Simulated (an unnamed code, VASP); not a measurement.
# CuSiO3 in two plane-wave programs, part 2 of 3

Aim: how closely do two programs agree when they are given the same cell, functional and k mesh?  The cell comes out of the VASP series on this material, whose earlier steps may have relaxed, scaled or displaced it; both programs get it as it stands.

VASP 6.6.1 and the unnamed code.

So far: The starting structure; VASP: zone-centre phonons, PBEsol.

**2. VASP: zone-centre phonons, PBEsol (continued)**

Level of this step: PBEsol, no spin polarisation; plane waves and PAW (Si, Cu, O) (VASP).

OUTCAR, selected parts (step 2):

```text
ion  position               nearest neighbor table
   1  0.750  0.500  0.887-   5 1.64   7 1.64  10 1.67  10 1.67
   2  0.250  0.500  0.113-   6 1.64   8 1.64   9 1.67   9 1.67
   3  0.500  0.000  0.500-   5 1.90   6 1.90   5 1.90   6 1.90
   4  0.000  0.000  0.500-   7 1.90   8 1.90   7 1.90   8 1.90
   5  0.597  0.500  0.694-   1 1.64   3 1.90   3 1.90
   6  0.403  0.500  0.306-   2 1.64   3 1.90   3 1.90
   7  0.903  0.500  0.694-   1 1.64   4 1.90   4 1.90
   8  0.097  0.500  0.306-   2 1.64   4 1.90   4 1.90
   9  0.250  0.000  0.931-   2 1.67   2 1.67
  10  0.750  0.000  0.069-   1 1.67   1 1.67

  LATTYP: Found a simple orthorhombic cell.
 ALAT       =     2.8688644792
 B/A-ratio  =     1.6367009301
 C/A-ratio  =     3.1071384638

 Subroutine GETGRP returns: Found  8 space group operations
 (whereof  4 operations were pure point group operations)

The static configuration has the point symmetry C_2h.
 The point group associated with its full space group is D_2h.

 Found     72 irreducible k-points:

   k-points           NKPTS =     72   k-points in BZ     NKDIM =     72   number of bands    NBANDS=     43

   dimension x,y,z NGX =    70 NGY =   24 NGZ =   36
   dimension x,y,z NGXF=   140 NGYF=   48 NGZF=   72

   ENCUT  =  520.0 eV  38.22 Ry    6.18 a.u.  16.57  5.33  8.73*2*pi/ulx,y,z

   NELECT =      66.0000    total number of electrons

 k-points in reciprocal lattice and weights: Automatic mesh
   0.00000000  0.00000000  0.00000000       0.004
   0.25000000  0.00000000  0.00000000       0.007
   0.50000000  0.00000000  0.00000000       0.004
   0.00000000  0.10000000  0.00000000       0.007
   0.25000000  0.10000000  0.00000000       0.014
   0.50000000  0.10000000  0.00000000       0.007
   0.00000000  0.20000000  0.00000000       0.007
   0.25000000  0.20000000  0.00000000       0.014
   0.50000000  0.20000000  0.00000000       0.007
[...]
-----------------------------------------------------------------------------------
    total drift:                                0.000000      0.000000      0.000000

 Eigenvectors and eigenvalues of the dynamical matrix
 ----------------------------------------------------

   1 f  =   27.916643 THz   175.405439 2PiTHz  931.198964 cm-1   115.453905 meV
             X         Y         Z           dx          dy          dz
      6.685469  1.434432  4.165069     0.000000   -0.000000   -0.329259
      2.228490  1.434432  0.530405    -0.000000    0.000000    0.329259
      4.456980  0.000000  2.347737     0.000000    0.000000    0.000000
      0.000000  0.000000  2.347737    -0.000000    0.000000    0.000000
      5.319663  1.434432  3.257130     0.350541   -0.000000    0.267508
      3.594296  1.434432  1.438343    -0.350541    0.000000   -0.267508
      8.051275  1.434432  3.257130    -0.350541   -0.000000    0.267508
      0.862684  1.434432  1.438343     0.350541   -0.000000   -0.267508
      2.228490  0.000000  4.371606    -0.000000   -0.000000   -0.052059
      6.685469  0.000000  0.323867    -0.000000    0.000000    0.052059

   2 f  =   27.141250 THz   170.533501 2PiTHz  905.334638 cm-1   112.247139 meV
             X         Y         Z           dx          dy          dz
      6.685469  1.434432  4.165069     0.000000    0.000000    0.365035
      2.228490  1.434432  0.530405    -0.000000    0.000000    0.365035
      4.456980  0.000000  2.347737     0.058513   -0.000000    0.033860
      0.000000  0.000000  2.347737    -0.058513   -0.000000    0.033860
      5.319663  1.434432  3.257130    -0.348585    0.000000   -0.238224
      3.594296  1.434432  1.438343    -0.348585    0.000000   -0.238224
      8.051275  1.434432  3.257130     0.348585    0.000000   -0.238224
      0.862684  1.434432  1.438343     0.348585    0.000000   -0.238224
      2.228490  0.000000  4.371606    -0.000000   -0.000000   -0.075204
      6.685469  0.000000  0.323867     0.000000   -0.000000   -0.075204

   3 f  =   27.015658 THz   169.744386 2PiTHz  901.145354 cm-1   111.727734 meV
             X         Y         Z           dx          dy          dz
      6.685469  1.434432  4.165069     0.414192   -0.000000   -0.000000
      2.228490  1.434432  0.530405    -0.414192    0.000000   -0.000000
      4.456980  0.000000  2.347737    -0.000000    0.000000   -0.000000
      0.000000  0.000000  2.347737     0.000000    0.000000    0.000000
      5.319663  1.434432  3.257130    -0.325782   -0.000000   -0.240485
      3.594296  1.434432  1.438343     0.325782   -0.000000    0.240485
      8.051275  1.434432  3.257130    -0.325782   -0.000000    0.240485
      0.862684  1.434432  1.438343     0.325782   -0.000000   -0.240485
      2.228490  0.000000  4.371606    -0.022616   -0.000000    0.000000
      6.685469  0.000000  0.323867     0.022616    0.000000    0.000000

   4 f  =   26.018619 THz   163.479804 2PiTHz  867.887706 cm-1   107.604313 meV
             X         Y         Z           dx          dy          dz
      6.685469  1.434432  4.165069    -0.433843   -0.000000   -0.000000
      2.228490  1.434432  0.530405    -0.433843    0.000000   -0.000000
      4.456980  0.000000  2.347737    -0.015474   -0.000000   -0.018191
      0.000000  0.000000  2.347737    -0.015474   -0.000000    0.018191
      5.319663  1.434432  3.257130     0.318620   -0.000000    0.231489
      3.594296  1.434432  1.438343     0.318620    0.000000    0.231489
      8.051275  1.434432  3.257130     0.318620    0.000000   -0.231489
      0.862684  1.434432  1.438343     0.318620    0.000000   -0.231489
      2.228490  0.000000  4.371606    -0.031589   -0.000000    0.000000
      6.685469  0.000000  0.323867    -0.031589    0.000000    0.000000

   5 f  =   25.987643 THz   163.285177 2PiTHz  866.854463 cm-1   107.476207 meV
             X         Y         Z           dx          dy          dz
      6.685469  1.434432  4.165069    -0.000000   -0.399970    0.000000
      2.228490  1.434432  0.530405    -0.000000   -0.399970    0.000000
      4.456980  0.000000  2.347737    -0.000000    0.016683   -0.000000
      0.000000  0.000000  2.347737    -0.000000    0.016683    0.000000
      5.319663  1.434432  3.257130     0.000000   -0.041649    0.000000
      3.594296  1.434432  1.438343     0.000000   -0.041649    0.000000
      8.051275  1.434432  3.257130     0.000000   -0.041649   -0.000000
      0.862684  1.434432  1.438343     0.000000   -0.041649   -0.000000
      2.228490  0.000000  4.371606    -0.000000    0.579893   -0.000000
      6.685469  0.000000  0.323867    -0.000000    0.579893   -0.000000

   6 f  =   25.967379 THz   163.157853 2PiTHz  866.178520 cm-1   107.392401 meV
             X         Y         Z           dx          dy          dz
      6.685469  1.434432  4.165069    -0.000000    0.401691   -0.000000
      2.228490  1.434432  0.530405    -0.000000   -0.401691    0.000000
      4.456980  0.000000  2.347737    -0.000000    0.000000   -0.000000
      0.000000  0.000000  2.347737    -0.000000    0.000000    0.000000
      5.319663  1.434432  3.257130     0.000000    0.031455    0.000000
      3.594296  1.434432  1.438343     0.000000   -0.031455    0.000000
      8.051275  1.434432  3.257130     0.000000    0.031455   -0.000000
      0.862684  1.434432  1.438343     0.000000   -0.031455   -0.000000
      2.228490  0.000000  4.371606    -0.000000    0.580229   -0.000000
      6.685469  0.000000  0.323867    -0.000000   -0.580229    0.000000

   7 f  =   20.310090 THz   127.612058 2PiTHz  677.471675 cm-1    83.995745 meV
             X         Y         Z           dx          dy          dz
      6.685469  1.434432  4.165069    -0.000000   -0.000000   -0.364762
      2.228490  1.434432  0.530405     0.000000   -0.000000   -0.364762
      4.456980  0.000000  2.347737     0.061619    0.000000    0.084217
      0.000000  0.000000  2.347737    -0.061619    0.000000    0.084217
      5.319663  1.434432  3.257130    -0.165955   -0.000000   -0.106354
      3.594296  1.434432  1.438343    -0.165955   -0.000000   -0.106354
      8.051275  1.434432  3.257130     0.165955   -0.000000   -0.106354
      0.862684  1.434432  1.438343     0.165955   -0.000000   -0.106354
      2.228490  0.000000  4.371606     0.000000    0.000000    0.527593
      6.685469  0.000000  0.323867     0.000000    0.000000    0.527593

   8 f  =   20.159497 THz   126.665855 2PiTHz  672.448438 cm-1    83.372943 meV
             X         Y         Z           dx          dy          dz
      6.685469  1.434432  4.165069     0.000000   -0.000000   -0.391285
      2.228490  1.434432  0.530405    -0.000000    0.000000    0.391285
      4.456980  0.000000  2.347737     0.000000   -0.000000    0.000000
      0.000000  0.000000  2.347737    -0.000000   -0.000000    0.000000
      5.319663  1.434432  3.257130    -0.154162    0.000000   -0.090551
      3.594296  1.434432  1.438343     0.154162    0.000000    0.090551
      8.051275  1.434432  3.257130     0.154162    0.000000   -0.090551
      0.862684  1.434432  1.438343    -0.154162    0.000000    0.090551
      2.228490  0.000000  4.371606    -0.000000   -0.000000   -0.531944
      6.685469  0.000000  0.323867     0.000000    0.000000    0.531944

   9 f  =   18.119494 THz   113.848138 2PiTHz  604.401258 cm-1    74.936172 meV
             X         Y         Z           dx          dy          dz
      6.685469  1.434432  4.165069     0.000000    0.134686   -0.000000
      2.228490  1.434432  0.530405    -0.000000    0.134686    0.000000
      4.456980  0.000000  2.347737     0.000000    0.331541   -0.000000
      0.000000  0.000000  2.347737    -0.000000    0.331541    0.000000
      5.319663  1.434432  3.257130     0.000000   -0.430976    0.000000
      3.594296  1.434432  1.438343     0.000000   -0.430976   -0.000000
      8.051275  1.434432  3.257130     0.000000   -0.430976   -0.000000
      0.862684  1.434432  1.438343     0.000000   -0.430976    0.000000
      2.228490  0.000000  4.371606     0.000000    0.021452    0.000000
      6.685469  0.000000  0.323867    -0.000000    0.021452   -0.000000
    [... 271 further lines ...]
      2.228490  0.000000  4.371606     0.215303   -0.000000   -0.000000
      6.685469  0.000000  0.323867     0.215303   -0.000000   -0.000000

 ELASTIC MODULI CONTR FROM IONIC RELAXATION (kBar)
 Direction    XX          YY          ZZ          XY          YZ          ZX
 --------------------------------------------------------------------------------
 XX       -2636.8839   -475.9101  -1208.6780     -0.0000      0.0000     -0.0000
 YY        -475.9101  -1739.4236  -1149.8974     -0.0000      0.0000     -0.0000
 ZZ       -1208.6780  -1149.8974  -1208.5120     -0.0000      0.0000     -0.0000
 XY          -0.0000     -0.0000     -0.0000    -27.5330      0.0000      0.0000
 YZ           0.0000      0.0000      0.0000      0.0000  -1283.3439     -0.0000
 ZX          -0.0000      0.0000     -0.0000      0.0000     -0.0000  -1451.3351
 --------------------------------------------------------------------------------
```

Oxides and halides of Cu are often magnetic insulators, and a metal at this level, without U or exact exchange, may be an artefact.

Wall times of the underlying runs (DFPT phonons, PBEsol, CuSiO3, 10 atoms, k-mesh 4×10×7), on shared hosts:

| program | cutoff | hardware | wall time |
| --- | --- | --- | --- |
| VASP | 520 eV | 8 MPI ranks of AMD EPYC 9R45 (Zen 5) | not given |
| unnamed code | 420 eV | 4 threads of AMD EPYC 7B13 (Zen 3) | 4.3 min |

[end of part 2 of 3]

[Lines on the potential files, build, host, timing and source positions are cut from VASP's logs without a mark.]

[Logs are printed without paths, hosts, clocks, repeated set-up lines and the standing remarks that a program may print on its own settings, such as how far it seeks lower states.]

[Hosts, paths, dates, database ids (printed as entryN), source tags and the programs' standing remarks are cut or masked in the printed files.]
